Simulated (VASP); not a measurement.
# MnAu: convergence with the plane-wave cutoff and SCF solver, part 3 of 3

How sensitive are energy, pressure and forces of MnAu to the plane-wave cutoff and SCF solver? The atoms are off their equilibrium sites, so that forces can be compared too. The series runs use PBEsol. The atoms of the start are displaced at random from the sites of a Pm-3m cell.

VASP 6.6.1; PBEsol, spin-polarised from a ferromagnetic start (one magnetic atom a cell); plane waves and PAW (Mn_pv, Au).

Still holding for the runs below: The cell holds one magnetic atom, so no antiferromagnetic order fits into it. The k-mesh is coarse for a metal.

So far. Step 11 (SCF solver: ALGO = Normal): The series starts at -6.7084 eV an atom and -5.20 GPa, after 14 cycles in 74 s. Step 12 (SCF solver: ALGO = Fast): Against the first of the series the energy stays within 0.01 meV an atom; the pressure moves by +0.11 GPa, after 15 cycles in 78 s.

### Step 13. SCF solver: ALGO = VeryFast

File INCAR:

```
SYSTEM = MnAu
PREC = Accurate
ENCUT = 400
EDIFF = 1E-06
NELM = 100
ISMEAR = -1
SIGMA = 0.05
LREAL = .FALSE.
ALGO = VeryFast
GGA = PS
NBANDS = 22
ISPIN = 2
MAGMOM = 4 0
LASPH = .TRUE.
LMAXMIX = 4
LORBIT = 11
LWAVE = .FALSE.
LCHARG = .FALSE.
KPAR = 2
ISIF = 2
```

File POSCAR:

```
MnAu
1.0
    3.2077580700      0.0000000000      0.0000000000
    0.0000000000      3.2077580700      0.0000000000
    0.0000000000      0.0000000000      3.2077580700
Mn Au
1 1
Direct
    0.4993580000      0.4963820000      0.4784490000
    0.0004550000      0.0144430000     -0.0013720000
```

File KPOINTS:

```
Automatic mesh
0
Gamma
7 7 7
0 0 0
```

PAW data sets: Mn_pv and Au (PBE family, release 64).

Run with:

```
$ mpirun -np 2 vasp_std
```

The log of the run:

```text
[... set-up lines as in an earlier step ...]
 entering main loop
       N       E                     dE             d eps       ncg     rms          rms(c)
RMM:   1    -0.113065495874E+03   -0.11307E+03   -0.11195E+04  7568   0.889E+02
RMM:   2     0.401623358873E+00    0.11347E+03   -0.18611E+03  7568   0.245E+02
RMM:   3    -0.993029301203E+01   -0.10332E+02   -0.19603E+02  7568   0.843E+01
RMM:   4    -0.141214194483E+02   -0.41911E+01   -0.24506E+01  7568   0.398E+01
[...]
RMM:  19    -0.134197770297E+02   -0.84477E-05   -0.27240E-05 19016   0.451E-02    0.285E-02
RMM:  20    -0.134197788953E+02   -0.18656E-05   -0.72604E-06 17896   0.204E-02    0.126E-02
RMM:  21    -0.134197787029E+02    0.19243E-06   -0.21998E-06 14373   0.119E-02
   1 F= -.13419779E+02 E0= -.13416742E+02  d E =-.607249E-02  mag=     4.2939
```

The job ended after 1.7 min (2 MPI ranks of Intel Xeon Platinum 8488C (Sapphire Rapids), shared host; peak memory 0.48 GiB).

Parts of OUTCAR (step 13):

```text
  Total       -1.0437960     -1.0638106     -1.0687716      0.0035480      0.0634864      0.0039095
  in kB      -50.6665590    -51.6380811    -51.8788868      0.1722231      3.0816735      0.1897722
  external PRESSURE =     -51.3945090 kB  Pullay stress =       0.0000000 kB

 POSITION                                       TOTAL-FORCE (eV/Angst)
 -----------------------------------------------------------------------------------
      1.60182      1.59227      1.53475         0.014776      0.238486      0.264913
      0.00146      0.04633      3.20336        -0.014776     -0.238486     -0.264913
 -----------------------------------------------------------------------------------
    total drift:                                0.000321      0.001565      0.000310

  FREE ENERGIE OF THE ION-ELECTRON SYSTEM (eV)
  ---------------------------------------------------
  free  energy   TOTEN  =       -13.4197787029 eV

  energy  without entropy=      -13.4137062125  energy(sigma->0) =      -13.41674246

[... 3 parts as in an earlier step ...]

[... 1 further part left out ...]
[key lines of the parts left out:]
E-fermi :   8.3251
```

Against the first of the series the energy stays within 0.01 meV an atom; the pressure moves by +0.06 GPa, after 21 cycles in 1.7 min.

### Step 14. SCF solver: ALGO = All

INCAR, as its differences from that of step 13:

```diff
@@ -8,3 +8,3 @@
 LREAL = .FALSE.
-ALGO = VeryFast
+ALGO = All
 GGA = PS
```

POSCAR is that of step 13.

KPOINTS is that of step 13.

Run with:

```
$ mpirun -np 2 vasp_std
```

The log of the run:

```text
[... set-up lines as in an earlier step ...]
 entering main loop
       N       E                     dE             d eps       ncg     rms           ort
DAV:   1     0.172496057758E+03    0.17250E+03   -0.12117E+04  3784   0.116E+03
DAV:   2    -0.895519840103E+01   -0.18145E+03   -0.17306E+03  3784   0.295E+02
DAV:   3    -0.145756674843E+02   -0.56205E+01   -0.55938E+01  3784   0.588E+01
DAV:   4    -0.146271483409E+02   -0.51481E-01   -0.51476E-01  3784   0.547E+00
DAV:   5    -0.146280774260E+02   -0.92909E-03   -0.92907E-03  3784   0.742E-01
SDA:   6    -0.102505946649E+02    0.43775E+01   -0.92907E-03  3784   0.186E+02   0.000E+00
 gam= 0.000 g(H,U,f)=  0.816E+01 0.924E+01 0.124E+01 ort(H,U,f) = 0.000E+00 0.000E+00 0.000E+00
 gam= 0.000 trial= 0.400  step=  0.2863 mean=  0.4000
CGA:   7    -0.128748594941E+02   -0.26243E+01   -0.26684E+01  3784   0.172E+01   0.104E+00
 gam= 0.092 g(H,U,f)=  0.101E+01 0.687E+00 0.239E-01 ort(H,U,f) =-0.904E+00 0.101E+01-0.489E-02
 gam= 0.092 trial= 0.389  step=  0.4951 mean=  0.3886
[...]
gam= 0.289 trial= 0.485  step=  0.8456 mean=  0.4849
CGA:  13    -0.134196361091E+02   -0.35137E-03   -0.34898E-03  3784   0.261E-03   0.130E-04
 gam= 0.316 g(H,U,f)=  0.210E-03 0.336E-04 0.173E-04 ort(H,U,f) =-0.170E-03 0.123E-03 0.607E-04
 gam= 0.316 trial= 0.521  step=  0.9340 mean=  0.5210
CGA:  14    -0.134197592277E+02   -0.12312E-03   -0.12374E-03  3784   0.465E-04  -0.309E-05
 gam= 0.178 g(H,U,f)=  0.375E-04 0.784E-05 0.109E-05 ort(H,U,f) =-0.260E-04 0.169E-04 0.599E-05
 gam= 0.178 trial= 0.562  step=  0.6949 mean=  0.5623
CGA:  15    -0.134197751469E+02   -0.15919E-04   -0.15950E-04  3784   0.987E-05  -0.460E-06
 gam= 0.212 g(H,U,f)=  0.741E-05 0.212E-05 0.337E-06 ort(H,U,f) = 0.759E-06-0.243E-05 0.121E-05
 gam= 0.212 trial= 0.576  step=  0.5185 mean=  0.5755
CGA:  16    -0.134197776809E+02   -0.25340E-05   -0.25334E-05  3784   0.228E-05  -0.143E-07
 gam= 0.231 g(H,U,f)=  0.156E-05 0.589E-06 0.130E-06 ort(H,U,f) =-0.129E-06-0.110E-06 0.225E-06
 gam= 0.231 trial= 0.570  step=  0.6235 mean=  0.5698
CGA:  17    -0.134197783970E+02   -0.71615E-06   -0.71088E-06  3784   0.412E-06   0.188E-06
 gam= 0.180 g(H,U,f)=  0.229E-06 0.146E-06 0.365E-07 ort(H,U,f) =-0.636E-07 0.150E-06 0.101E-06
 gam= 0.180 trial= 0.575  step=  1.0655 mean=  0.5752
 final diagonalization occupied
   1 F= -.13419778E+02 E0= -.13416741E+02  d E =-.607530E-02  mag=     4.2939
```

It took 75 s on 2 MPI ranks; peak memory 0.78 GiB.

Parts of OUTCAR (step 14):

```text
  Total       -1.0364055     -1.0564766     -1.0614534      0.0035546      0.0635145      0.0039096
  in kB      -50.3078194    -51.2820832    -51.5236606      0.1725433      3.0830376      0.1897726
  external PRESSURE =     -51.0378544 kB  Pullay stress =       0.0000000 kB

 POSITION                                       TOTAL-FORCE (eV/Angst)
 -----------------------------------------------------------------------------------
      1.60182      1.59227      1.53475         0.014769      0.238425      0.264847
      0.00146      0.04633      3.20336        -0.014769     -0.238425     -0.264847
 -----------------------------------------------------------------------------------
    total drift:                                0.000300      0.001381      0.000106

  FREE ENERGIE OF THE ION-ELECTRON SYSTEM (eV)
  ---------------------------------------------------
  free  energy   TOTEN  =       -13.4197783970 eV

  energy  without entropy=      -13.4137031006  energy(sigma->0) =      -13.41674075

[... 3 parts as in an earlier step ...]

[... 1 further part left out ...]
[key lines of the parts left out:]
E-fermi :   8.3250
```

Against the first of the series the energy stays within 0.01 meV an atom; the pressure moves by +0.10 GPa, after 17 cycles in 75 s.

### Step 15. SCF solver: ALGO = Damped

INCAR, as its differences from that of step 14:

```diff
@@ -8,3 +8,3 @@
 LREAL = .FALSE.
-ALGO = All
+ALGO = Damped
 GGA = PS
```

POSCAR is that of step 14.

KPOINTS is that of step 14.

Run with:

```
$ mpirun -np 2 vasp_std
```

The log of the run:

```text
[... set-up lines as in an earlier step ...]
 entering main loop
       N       E                     dE             d eps       ncg     rms           ort
DAV:   1     0.250156612699E+03    0.25016E+03   -0.11213E+04  3784   0.116E+03
DAV:   2     0.275262118139E+02   -0.22263E+03   -0.21252E+03  3784   0.340E+02
DAV:   3    -0.976684893968E+01   -0.37293E+02   -0.36080E+02  3784   0.138E+02
DAV:   4    -0.141269740218E+02   -0.43601E+01   -0.43285E+01  3784   0.512E+01
[...]
DMP:  20    -0.134197751778E+02   -0.79992E-05   -0.65560E-05  3784   0.125E-04   0.102E-04
DMP:  21    -0.134197772241E+02   -0.20463E-05   -0.15700E-05  3784   0.616E-05  -0.585E-05
DMP:  22    -0.134197780924E+02   -0.86825E-06   -0.96985E-06  3784   0.203E-05   0.102E-05
 final diagonalization occupied
   1 F= -.13419778E+02 E0= -.13416735E+02  d E =-.608695E-02  mag=     4.2938
```

It took 68 s on 2 MPI ranks; peak memory 0.78 GiB.

From OUTCAR (step 15):

```text
  Total       -1.0382400     -1.0582966     -1.0632785      0.0035381      0.0634929      0.0039095
  in kB      -50.3968671    -51.3704253    -51.6122523      0.1717424      3.0819871      0.1897707
  external PRESSURE =     -51.1265149 kB  Pullay stress =       0.0000000 kB

 POSITION                                       TOTAL-FORCE (eV/Angst)
 -----------------------------------------------------------------------------------
      1.60182      1.59227      1.53475         0.014781      0.238416      0.264842
      0.00146      0.04633      3.20336        -0.014781     -0.238416     -0.264842
 -----------------------------------------------------------------------------------
    total drift:                                0.000340      0.001638      0.000406

  FREE ENERGIE OF THE ION-ELECTRON SYSTEM (eV)
  ---------------------------------------------------
  free  energy   TOTEN  =       -13.4197780924 eV

  energy  without entropy=      -13.4136911444  energy(sigma->0) =      -13.41673462

 magnetization (x)
# of ion       s       p       d       tot
------------------------------------------
    1        0.029   0.026   3.930   3.985
    2       -0.043  -0.014   0.168   0.110
--------------------------------------------------
tot         -0.014   0.012   4.098   4.096

[... 2 parts as in an earlier step ...]

[... 1 further part left out ...]
[key lines of the parts left out:]
E-fermi :   8.3249
```

Against the first of the series the energy stays within 0.01 meV an atom; the pressure moves by +0.09 GPa, after 22 cycles in 68 s.

### Step 16. SCF solver: AMIX = 0.1, BMIX = 0.01

INCAR, as its differences from that of step 15:

```diff
@@ -8,3 +8,3 @@
 LREAL = .FALSE.
-ALGO = Damped
+ALGO = Normal
 GGA = PS
@@ -20 +20,3 @@
 ISIF = 2
+AMIX = 0.1
+BMIX = 0.01
```

POSCAR is that of step 15.

KPOINTS is that of step 15.

Run with:

```
$ mpirun -np 2 vasp_std
```

The log of the run:

```text
[... set-up lines as in an earlier step ...]
 entering main loop
       N       E                     dE             d eps       ncg     rms          rms(c)
[... 5 cycles as in an earlier step ...]
DAV:   6    -0.140226613365E+02    0.60542E+00   -0.73990E-01 17584   0.778E+00    0.956E+00
DAV:   7    -0.135233665233E+02    0.49929E+00   -0.13254E+00 16750   0.104E+01    0.682E+00
DAV:   8    -0.134394577126E+02    0.83909E-01   -0.36039E-01 16996   0.495E+00    0.511E+00
DAV:   9    -0.134310357529E+02    0.84220E-02   -0.38747E-02 16816   0.203E+00    0.362E+00
[...]
DAV:  14    -0.134197864015E+02    0.29261E-05   -0.26260E-05 18292   0.477E-02    0.727E-02
DAV:  15    -0.134197790750E+02    0.73264E-05   -0.17903E-05 16954   0.363E-02    0.152E-02
DAV:  16    -0.134197786594E+02    0.41562E-06   -0.89014E-07 11412   0.104E-02
   1 F= -.13419779E+02 E0= -.13416739E+02  d E =-.607867E-02  mag=     4.2942
```

Elapsed: 88 s, on 2 MPI ranks; peak memory 0.48 GiB; 2.9 min of CPU time.

OUTCAR, selected parts (step 16):

```text
  Total       -1.0520141     -1.0717212     -1.0766190      0.0035413      0.0633018      0.0038974
  in kB      -51.0654684    -52.0220661    -52.2598054      0.1718968      3.0727130      0.1891808
  external PRESSURE =     -51.7824467 kB  Pullay stress =       0.0000000 kB

 POSITION                                       TOTAL-FORCE (eV/Angst)
 -----------------------------------------------------------------------------------
      1.60182      1.59227      1.53475         0.014775      0.238494      0.264923
      0.00146      0.04633      3.20336        -0.014775     -0.238494     -0.264923
 -----------------------------------------------------------------------------------
    total drift:                                0.000322      0.001697      0.000457

  FREE ENERGIE OF THE ION-ELECTRON SYSTEM (eV)
  ---------------------------------------------------
  free  energy   TOTEN  =       -13.4197786594 eV

  energy  without entropy=      -13.4136999880  energy(sigma->0) =      -13.41673932

 magnetization (x)
# of ion       s       p       d       tot
------------------------------------------
    1        0.029   0.026   3.930   3.986
    2       -0.043  -0.014   0.168   0.110
--------------------------------------------------
tot         -0.014   0.012   4.098   4.096

[... 2 parts as in an earlier step ...]

[... 1 further part left out ...]
[key lines of the parts left out:]
E-fermi :   8.3250
```

Against the first of the series the energy stays within 0.01 meV an atom; the pressure moves by +0.03 GPa, after 16 cycles in 88 s.

### Step 17. SCF solver: AMIX = 0.8

INCAR, as its differences from that of step 16:

```diff
@@ -20,3 +20,2 @@
 ISIF = 2
-AMIX = 0.1
-BMIX = 0.01
+AMIX = 0.8
```

POSCAR is that of step 16.

KPOINTS is that of step 16.

Run with:

```
$ mpirun -np 2 vasp_std
```

The log of the run:

```text
[... set-up lines as in an earlier step ...]
 entering main loop
       N       E                     dE             d eps       ncg     rms          rms(c)
[... 5 cycles as in an earlier step ...]
DAV:   6    -0.167741817715E+02   -0.21461E+01   -0.39243E+01 16540   0.542E+01    0.233E+01
DAV:   7    -0.138639347321E+02    0.29102E+01   -0.27747E+01 17176   0.649E+01    0.104E+01
DAV:   8    -0.133664841817E+02    0.49745E+00   -0.16186E+00 16512   0.118E+01    0.322E+00
DAV:   9    -0.131582313650E+02    0.20825E+00   -0.51308E-01 15994   0.575E+00    0.398E+00
[...]
DAV:  16    -0.134197759165E+02   -0.37800E-05   -0.89556E-06 17926   0.247E-02    0.178E-02
DAV:  17    -0.134197777203E+02   -0.18038E-05   -0.25946E-06 15406   0.156E-02    0.455E-03
DAV:  18    -0.134197784807E+02   -0.76041E-06   -0.14695E-06 15014   0.950E-03
   1 F= -.13419778E+02 E0= -.13416741E+02  d E =-.607451E-02  mag=     4.2938
```

Wall time 85 s (2 MPI ranks); peak memory 0.48 GiB.

Parts of OUTCAR (step 17):

```text
  Total       -1.0406130     -1.0606836     -1.0656724      0.0035528      0.0635214      0.0039114
  in kB      -50.5120538    -51.4862921    -51.7284515      0.1724536      3.0833731      0.1898604
  external PRESSURE =     -51.2422658 kB  Pullay stress =       0.0000000 kB

 POSITION                                       TOTAL-FORCE (eV/Angst)
 -----------------------------------------------------------------------------------
      1.60182      1.59227      1.53475         0.014775      0.238489      0.264916
      0.00146      0.04633      3.20336        -0.014775     -0.238489     -0.264916
 -----------------------------------------------------------------------------------
    total drift:                                0.000317      0.001607      0.000358

  FREE ENERGIE OF THE ION-ELECTRON SYSTEM (eV)
  ---------------------------------------------------
  free  energy   TOTEN  =       -13.4197784807 eV

  energy  without entropy=      -13.4137039688  energy(sigma->0) =      -13.41674122

[... 3 parts as in an earlier step ...]

[... 1 further part left out ...]
[key lines of the parts left out:]
E-fermi :   8.3251
```

Against the first of the series the energy stays within 0.01 meV an atom; the pressure moves by +0.08 GPa, after 18 cycles in 85 s.

### Step 18. SCF solver: IMIX = 1, AMIX = 0.2

INCAR, as its differences from that of step 17:

```diff
@@ -20,2 +20,3 @@
 ISIF = 2
-AMIX = 0.8
+IMIX = 1
+AMIX = 0.2
```

POSCAR is that of step 17.

KPOINTS is that of step 17.

Run with:

```
$ mpirun -np 2 vasp_std
```

The log of the run:

```text
[... set-up lines as in an earlier step ...]
 entering main loop
       N       E                     dE             d eps       ncg     rms          rms(c)
[... 5 cycles as in an earlier step ...]
DAV:   6    -0.137487109050E+02    0.87937E+00   -0.23164E+00 17182   0.138E+01    0.817E+00
DAV:   7    -0.135413825667E+02    0.20733E+00   -0.27553E-01 17188   0.426E+00    0.629E+00
DAV:   8    -0.134752357441E+02    0.66147E-01   -0.59273E-02 17752   0.198E+00    0.517E+00
DAV:   9    -0.134498489895E+02    0.25387E-01   -0.16371E-02 16954   0.985E-01    0.427E+00
[...]
DAV:  28    -0.134197812533E+02    0.21159E-05   -0.17947E-07  8114   0.399E-03    0.634E-02
DAV:  29    -0.134197800001E+02    0.12532E-05   -0.11333E-07  8084   0.318E-03    0.505E-02
DAV:  30    -0.134197792760E+02    0.72410E-06   -0.71929E-08  8114   0.253E-03
   1 F= -.13419779E+02 E0= -.13416745E+02  d E =-.606949E-02  mag=     4.2939
```

Elapsed: 2.3 min, on 2 MPI ranks; peak memory 0.48 GiB.

From OUTCAR (step 18):

```text
  Total       -1.0118676     -1.0319053     -1.0368848      0.0035522      0.0635084      0.0039104
  in kB      -49.1167323    -50.0893756    -50.3310844      0.1724269      3.0827391      0.1898153
  external PRESSURE =     -49.8457308 kB  Pullay stress =       0.0000000 kB

 POSITION                                       TOTAL-FORCE (eV/Angst)
 -----------------------------------------------------------------------------------
      1.60182      1.59227      1.53475         0.014771      0.238424      0.264843
      0.00146      0.04633      3.20336        -0.014771     -0.238424     -0.264843
 -----------------------------------------------------------------------------------
    total drift:                                0.000313      0.001550      0.000295

  FREE ENERGIE OF THE ION-ELECTRON SYSTEM (eV)
  ---------------------------------------------------
  free  energy   TOTEN  =       -13.4197792760 eV

  energy  without entropy=      -13.4137097891  energy(sigma->0) =      -13.41674453

[... 3 parts as in an earlier step ...]

[... 1 further part left out ...]
[key lines of the parts left out:]
E-fermi :   8.3252
```

Against the first of the series the energy stays within 0.01 meV an atom; the pressure moves by +0.22 GPa, after 30 cycles in 2.3 min.

### Step 19. The SCF solver series as a table

This step: convergence of PBEsol results with the solver; plane waves and PAW (VASP 6.6.1).

Derived from the runs above.

Differences are taken from the run with ALGO = Normal. Results of the series, by row:

```csv
setting,status,energy less the reference (meV/atom),pressure (GPa),largest force difference (meV/Å),moment (μB),SCF cycles,wall time (s)
ALGO = Normal,converged,0,-5.204,0,4.294,14,74
ALGO = Fast,converged,6.50e-5,-5.093,0.266,4.294,15,78
ALGO = VeryFast,converged,-2.10e-4,-5.139,0.106,4.294,21,103
ALGO = All,converged,6.45e-4,-5.104,0.04,4.294,17,75
ALGO = Damped,converged,0.00371,-5.113,0.035,4.294,22,68
"AMIX = 0.1, BMIX = 0.01",converged,0.00136,-5.178,0.116,4.294,16,88
AMIX = 0.8,converged,4.10e-4,-5.124,0.109,4.294,18,85
"IMIX = 1, AMIX = 0.2",converged,-0.001245,-4.985,0.036,4.294,30,136
```

### Step 20. Summary of results

```
plane-wave cutoff from which the energy stays within 10 meV/atom of the reference : ENCUT = 270
plane-wave cutoff from which the energy stays within 1 meV/atom of the reference  : ENCUT = 430
plane-wave cutoff from which the pressure stays within 0.2 GPa of the reference   : none before the reference itself
spread of the pressure over the plane-wave cutoff                                 : 410 GPa
spread of the energy over the plane-wave cutoff                                   : 3922 meV/atom
fewest SCF cycles                                                                 : ALGO = Normal (14)
most SCF cycles among converged runs                                              : IMIX = 1, AMIX = 0.2 (30)
spread of the pressure over the SCF solver                                        : 0.219 GPa
spread of the energy over the SCF solver                                          : 0.00496 meV/atom
```

From ENCUT = 430 on, the energy stays within 1 meV an atom of the reference, at 87 % of its time. The pressure doesn't settle within 0.2 GPa before the reference. These cutoffs are 0.6 to 2 times the default of the data sets, about 270 eV; at the default the run is off by -0.8 meV an atom, -3.75 GPa, 3.7 meV/Å in forces, and at 1.3 times by -2.4 meV an atom, -0.58 GPa, 2.9 meV/Å in forces. Energy differences between like cells converge faster than these totals. All SCF solvers that converged agree within 0.05 meV an atom. No setting beats the 74 s of ALGO = Normal by a fifth or more; the slowest converged run is IMIX = 1, AMIX = 0.2, at 2.3 min. On a shared host such times are rough. Yet the pressure of IMIX = 1, AMIX = 0.2 is +0.22 GPa off: EDIFF tests the energy, which is second order in the error of the density, while the stress is first order. Differences are taken from the run with ENCUT = 540, which is itself not the exact limit. The runs at ENCUT = 160; ENCUT = 200; ENCUT = 240; ENCUT = 270 are over 30 meV an atom or 2 GPa off and describe the material poorly.

[Lines on the potential files, build, host, timing and source positions are cut from VASP's logs without a mark.]

[Logs are printed without paths, hosts, clocks, repeated set-up lines and the standing remarks that a program may print on its own settings, such as how far it seeks lower states.]

[Hosts, paths, dates, database ids (printed as entryN), source tags and the programs' standing remarks are cut or masked in the printed files.]

[A measured line is paired with the nearest computed mode of its activity, which favours agreement.]

[In band tables of VASP the shares of atoms and orbitals are scaled to a sum of 1 inside the atoms' spheres.]
